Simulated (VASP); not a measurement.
# BN (Cmcm) in VASP: notebook

Runs on BN. Level: PBE. Tasks: single point.

All numbers are computed with VASP 6.6.1; they aren't measurements. Logs are shortened: lines on timing, memory, paths and dates and some standing lists are left out, and cuts for length are marked.

## Step 1: The cell of the first run

The typed cell holds 4 atoms: a = 2.488 Å, b = 2.488 Å, c = 6.495 Å, α = 90.00°, β = 90.00°, γ = 120.00°.

## Step 2: Single point, PBE

The input, INCAR:

```
PREC     = Accurate       # precision mode
ENCUT    = 520            # plane-wave cutoff, eV
EDIFF    = 1E-7           # SCF threshold, eV
ISMEAR   = 0              # smearing method
SIGMA    = 0.01           # smearing width, eV
LREAL    = False          # projectors in reciprocal space
LASPH    = True           # aspherical terms in the spheres
NELM     = 100            # most SCF steps
ALGO     = Normal         # electronic algorithm
ISIF     = 2              # what is computed and relaxed
LWAVE    = False          # write WAVECAR
LCHARG   = True           # write CHGCAR
GGA      = PE             # functional
LELF     = True           # ELF
LVHAR    = True         
ISYM     = 0            
NBANDS   = 16             # bands
```

The input, KPOINTS:

```
Automatic mesh
0
Gamma
  3 3 1
  0.25 0.25 0.25
```

The input, POSCAR:

```
BN
1.0
    2.4883437600      0.0000000000      0.0000000000
   -1.2441718800      2.1549689100      0.0000000000
    0.0000000000      0.0000000000      6.4954828800
B N
2 2
Direct
    0.3335905387      0.6664094613      0.2500000000
    0.6664094613      0.3335905387      0.7500000000
    0.3342207765      0.6657792235      0.7500000000
    0.6657792235      0.3342207765      0.2500000000
```

Potentials or basis: VASP PAW PBE potentials, release 64 (B, N).

Launch:

```sh
> cat potpaw_PBE.64/B/POTCAR potpaw_PBE.64/N/POTCAR > POTCAR
> mpirun -np 1 vasp_std > vasp.out
```

OUTCAR:

```text
PREC = Accurate
   ENCUT = 520
   EDIFF = 1E-7
   ISMEAR = 0
   LREAL = False
   LASPH = True
   NELM = 100
   ISIF = 2
   GGA = PE
   ISYM = 0

 ion  position               nearest neighbor table
   1  0.334  0.666  0.250-   4 1.43   4 1.44   4 1.44
   2  0.666  0.334  0.750-   3 1.43   3 1.44   3 1.44
   3  0.334  0.666  0.750-   2 1.43   2 1.44   2 1.44
   4  0.666  0.334  0.250-   1 1.43   1 1.44   1 1.44

IMPORTANT INFORMATION: All symmetrisations will be switched off!
NOSYMM: (Re-)initialisation of all symmetry stuff for point group C_1.

----------------------------------------------------------------------------------------

                                     Primitive cell

  volume of cell :      34.8308

  direct lattice vectors                    reciprocal lattice vectors
     2.488343760  0.000000000  0.000000000     0.401873735  0.232021909  0.000000000
    -1.244171880  2.154968910  0.000000000     0.000000000  0.464043818  0.000000000
     0.000000000  0.000000000  6.495482880     0.000000000  0.000000000  0.153953142

  length of vectors
     2.488343760  2.488343760  6.495482880     0.464043818  0.464043818  0.153953142

  position of ions in fractional coordinates (direct lattice)
     0.333590539  0.666409461  0.250000000
     0.666409461  0.333590539  0.750000000
     0.334220776  0.665779224  0.750000000
     0.665779224  0.334220776  0.250000000

  ion indices of the primitive-cell ions
   primitive index   ion index
                 1           1
                 2           2
                 3           3
                 4           4

----------------------------------------------------------------------------------------

 KPOINTS: Automatic mesh

Automatic generation of k-mesh.
 Grid dimensions read from file:
 generate k-points for:    3    3    1

 Generating k-lattice:

  Cartesian coordinates                     Fractional coordinates (reciprocal lattice)
     0.133957912  0.077340636  0.000000000     0.333333333  0.000000000  0.000000000
     0.000000000  0.154681273  0.000000000     0.000000000  0.333333333  0.000000000
     0.000000000  0.000000000  0.153953142     0.000000000  0.000000000  1.000000000

  Length of vectors
     0.154681273  0.154681273  0.153953142

  Shift w.r.t. Gamma in fractional coordinates (k-lattice)
     0.250000000  0.250000000  0.250000000

 Subroutine IBZKPT returns following result:
 ===========================================

 Found     54 irreducible k-points:

 Following reciprocal coordinates:
            Coordinates               Weight
  0.083333  0.083333  0.250000      2.000000
 -0.083333  0.166667  0.250000      2.000000
 -0.166667  0.083333  0.250000      2.000000
 -0.083333 -0.083333  0.250000      2.000000
  0.083333 -0.166667  0.250000      2.000000
  0.166667 -0.083333  0.250000      2.000000
[... 16 lines left out ...]
  0.083333  0.166667  0.250000      2.000000
 -0.166667  0.250000  0.250000      2.000000
 [... further k-points ...]
   k-points           NKPTS =     54   k-points in BZ     NKDIM =     54   number of bands    NBANDS=     16
   number of dos      NEDOS =    301   number of ions     NIONS =      4
   total plane-waves  NPLWV =  19200
   dimension x,y,z NGX =    20 NGY =   20 NGZ =   48
   dimension x,y,z NGXF=    40 NGYF=   40 NGZF=   96
   ions per type =               2   2
   NGX,Y,Z   is equivalent  to a cutoff of  13.36, 13.36, 12.29 a.u.
   NGXF,Y,Z  is equivalent  to a cutoff of  26.72, 26.72, 24.57 a.u.
 SYSTEM =  unknown system
   PREC   = accura    normal or accurate (medium, high low for compatibility)
   ISTART =      0    job   : 0-new  1-cont  2-samecut
   ICHARG =      2    charge: 1-file 2-atom 10-const
   ISPIN  =      1    spin polarized calculation?
   LNONCOLLINEAR =      F non collinear calculations
   LSORBIT =      F    spin-orbit coupling
   LASPH  =      T    aspherical Exc in radial PAW
   ENCUT  =  520.0 eV  38.22 Ry    6.18 a.u.   4.63  4.63 12.08*2*pi/ulx,y,z
   NELM   =    100;   NELMIN=  2; NELMDL= -5     # of ELM steps
   EDIFF  = 0.1E-06   stopping-criterion for ELM
   LREAL  =      F    real-space projection
   EDIFFG = 0.1E-05   stopping-criterion for IOM
   NSW    =      0    number of steps for IOM
   IBRION =     -1    ionic relax: 0-MD 1-quasi-New 2-CG
   NFREE  =      0    steps in history (QN), initial steepest desc. (CG)
   ISIF   =      2    stress and relaxation
   ISYM   =      0    0-nonsym 1-usesym 2-fastsym
   POTIM  = 0.5000    time-step for ionic-motion
   TEBEG  =    0.0;   TEEND  =   0.0 temperature during run
   PSTRESS=    0.0 pullay stress
   NELECT =      16.0000    total number of electrons
   NUPDOWN=      -1.0000    fix difference up-down
   EMIN   =  10.00;   EMAX   =-10.00  energy-range for DOS
   EFERMI =   0.00;   METHOD = LEGACY
   ISMEAR =     0;   SIGMA  =   0.01  broadening in eV -4-tet -1-fermi 0-gaus
   EFERMI_NEDOS =   21; number of points for ismear=-14 and -15
   IALGO  =     38    algorithm
   IMIX   =      4    mixing-type and parameters
     AMIX     =   0.40;   BMIX     =  1.00
     AMIX_MAG =   1.60;   BMIX_MAG =  1.00
  volume/ion in A,a.u.               =       8.71        58.76
  Fermi-wavevector in a.u.,A,eV,Ry     =   1.263166  2.387038 21.709310  1.595589
  Thomas-Fermi vector in A             =   2.396537
   LORBIT       =      0    0 simple, 1 ext, 2 COOP (PROOUT), +10 PAW based schemes
   GGA     = PE    functional components
   LHFCALC =     F    Hartree Fock is set to
   AEXX    =    0.0000 exact exchange contribution
   IVDW    =     0    specifies the selected vdW correction
   LEPSILON=     F    determine dielectric tensor
   LRPA    =     F    only Hartree local field effects (RPA)
 non-spin polarized calculation
 Gauss-broadening in eV      SIGMA  =   0.01
  energy-cutoff  :      520.00
  volume of cell :       34.83
 maximum number of plane-waves:       945
   NGX =  9   NGY =  9   NGZ = 25

 number of electron      16.0000000 magnetization

 Free energy of the ion-electron system (eV)
  ---------------------------------------------------
  ext. energy  EPLUGINS =         0.00000000
  ---------------------------------------------------
  free energy    TOTEN  =       -35.17064604 eV

  energy without entropy =      -35.17064604  energy(sigma->0) =      -35.17064604

 E-fermi :   2.3782     XC(G=0): -10.2545

 val. band max:        2.2881045520   @ k =   0.4167   0.4167   0.2500
 cond. band min:       7.0835422673   @ k =  -0.4167  -0.4167   0.2500
 fundamental gap:      4.7954377153
 Fermi energy:         2.3782310677

 k-point     1 :       0.0833    0.0833    0.2500
  band No.  band energies     occupation
      1     -14.9508      2.00000
      2     -14.7183      2.00000
      3      -3.0328      2.00000
      4      -1.4488      2.00000
      5      -0.2172      2.00000
      6      -0.1911      2.00000
[... 8 lines left out ...]
     15      15.9766      0.00000
     16      16.3978      0.00000

 k-point     2 :      -0.0833    0.1667    0.2500
  band No.  band energies     occupation
      1     -14.9517      2.00000
      2     -14.7193      2.00000
      3      -3.0317      2.00000
      4      -1.4479      2.00000
      5      -0.2832      2.00000
      6      -0.2533      2.00000
[... 8 lines left out ...]
     15      15.8270      0.00000
     16      16.3570      0.00000

 k-point     3 :      -0.1667    0.0833    0.2500
  band No.  band energies     occupation
      1     -14.9517      2.00000
      2     -14.7193      2.00000
      3      -3.0317      2.00000
      4      -1.4479      2.00000
      5      -0.2832      2.00000
      6      -0.2533      2.00000
[... 8 lines left out ...]
     15      15.8270      0.00000
     16      16.3570      0.00000

 k-point     4 :      -0.0833   -0.0833    0.2500
  band No.  band energies     occupation
      1     -14.9508      2.00000
      2     -14.7183      2.00000
      3      -3.0328      2.00000
      4      -1.4488      2.00000
      5      -0.2172      2.00000
      6      -0.1911      2.00000
[... 8 lines left out ...]
     15      15.9766      0.00000
     16      16.3978      0.00000

 k-point     5 :       0.0833   -0.1667    0.2500
  band No.  band energies     occupation
      1     -14.9517      2.00000
      2     -14.7193      2.00000
      3      -3.0317      2.00000
      4      -1.4479      2.00000
      5      -0.2832      2.00000
      6      -0.2533      2.00000
[... 8 lines left out ...]
     15      15.8270      0.00000
     16      16.3570      0.00000

 k-point     6 :       0.1667   -0.0833    0.2500
  band No.  band energies     occupation
      1     -14.9517      2.00000
      2     -14.7193      2.00000
      3      -3.0317      2.00000
      4      -1.4479      2.00000
      5      -0.2832      2.00000
      6      -0.2533      2.00000
[... 8 lines left out ...]
     15      15.8270      0.00000
     16      16.3570      0.00000
[... 267 lines left out ...]
 k-point    21 :       0.1667   -0.2500    0.2500
  band No.  band energies     occupation
      1     -14.4254      2.00000
      2     -14.2087      2.00000
      3      -2.3240      2.00000
      4      -1.7896      2.00000
      5      -1.7713      2.00000
      6      -0.7556      2.00000
[... 8 lines left out ...]
     15      17.2936      0.00000
     16      17.5571      0.00000

 k-point    22 :       0.2500   -0.0833    0.2500
  band No.  band energies     occupation
      1     -14.4244      2.00000
      2     -14.2076      2.00000
      3      -2.3241      2.00000
      4      -1.7634      2.00000
      5      -1.7427      2.00000
      6      -0.7570      2.00000
[... 8 lines left out ...]
     15      17.3297      0.00000
     16      17.5809      0.00000

 k-point    23 :       0.0833    0.1667    0.2500
  band No.  band energies     occupation
      1     -14.4229      2.00000
      2     -14.2059      2.00000
      3      -2.3247      2.00000
      4      -1.7402      2.00000
      5      -1.7187      2.00000
      6      -0.7600      2.00000
[... 8 lines left out ...]
     15      17.4412      0.00000
     16      17.6582      0.00000

 k-point    24 :      -0.1667    0.2500    0.2500
  band No.  band energies     occupation
      1     -14.4254      2.00000
      2     -14.2087      2.00000
      3      -2.3240      2.00000
      4      -1.7896      2.00000
      5      -1.7713      2.00000
      6      -0.7556      2.00000
[... 8 lines left out ...]
     15      17.2936      0.00000
     16      17.5571      0.00000

 [... further k-points ...]

------------------------ aborting loop because EDIFF is reached ----------------------------------------

  FORCE on cell =-STRESS in cart. coord.  units (eV):
  Direction    XX          YY          ZZ          XY          YZ          ZX
  --------------------------------------------------------------------------------------
  -------------------------------------------------------------------------------------
  Total        2.5354443      2.3908193      0.7907614     -0.1252498      0.0000000      0.0000001
  in kB      116.6277334    109.9751350     36.3741793     -5.7613592      0.0000001      0.0000069
  external PRESSURE =      87.6590159 kB  Pullay stress =       0.0000000 kB

 VOLUME and BASIS-vectors are now :
 -----------------------------------------------------------------------------
  energy-cutoff  :      520.00
  volume of cell :       34.83
      direct lattice vectors                 reciprocal lattice vectors
     2.488343760  0.000000000  0.000000000     0.401873735  0.232021909  0.000000000
    -1.244171880  2.154968910  0.000000000     0.000000000  0.464043818  0.000000000
     0.000000000  0.000000000  6.495482880     0.000000000  0.000000000  0.153953142

 POSITION                                       TOTAL-FORCE (eV/Angst)
 -----------------------------------------------------------------------------------
      0.00096      1.43609      1.62387        -0.186883      0.107897     -0.000000
      1.24321      0.71888      4.87161         0.186882     -0.107896     -0.000000
      0.00331      1.43473      4.87161        -0.187114      0.108030      0.000000
      1.24086      0.72024      1.62387         0.187114     -0.108031     -0.000000
 -----------------------------------------------------------------------------------
    total drift:                                0.000001     -0.000000      0.000001

  FREE ENERGIE OF THE ION-ELECTRON SYSTEM (eV)
  ---------------------------------------------------
  free  energy   TOTEN  =       -35.1706460406 eV

  energy  without entropy=      -35.1706460406  energy(sigma->0) =      -35.17064604
```

Wall time 27 s (1 thread of Intel Xeon Platinum 8259CL at 2.50GHz (Skylake/Cascade Lake), shared host); peak memory 0.15 GiB.

What came out:

| Property | Result |
| --- | --- |
| Free energy | -35.1706 eV |
| Pressure | 8.8 GPa |
| Largest force | 0.216 eV/Å |
| Band gap on the k mesh | 4.80 eV |

Forces on the atoms (eV/Å):
```
B   -0.187  0.108  0.000
B    0.187 -0.108  0.000
N   -0.187  0.108  0.000
N    0.187 -0.108  0.000
```

Stress tensor (GPa, compression positive):
```
11.66 -0.58  0.00
-0.58 11.00  0.00
 0.00  0.00  3.64
```

Levels at points of the mesh, in eV from the valence-band top:
```
           k point  band 6  band 7  band 8  band 9  band 10  band 11
(0.08, 0.08, 0.25)   -2.48   -1.90   -1.87    7.05    10.00    11.83
```

Caveat: the k points lie up to 0.97 Å⁻¹ apart; a shifted mesh leaves out Γ, where band edges can lie; this functional lacks dispersion, which binds the layers, so the pressure and a relaxed spacing across them are unreliable. A k mesh can miss the band edges.

(Continued in part 2 of 2.)
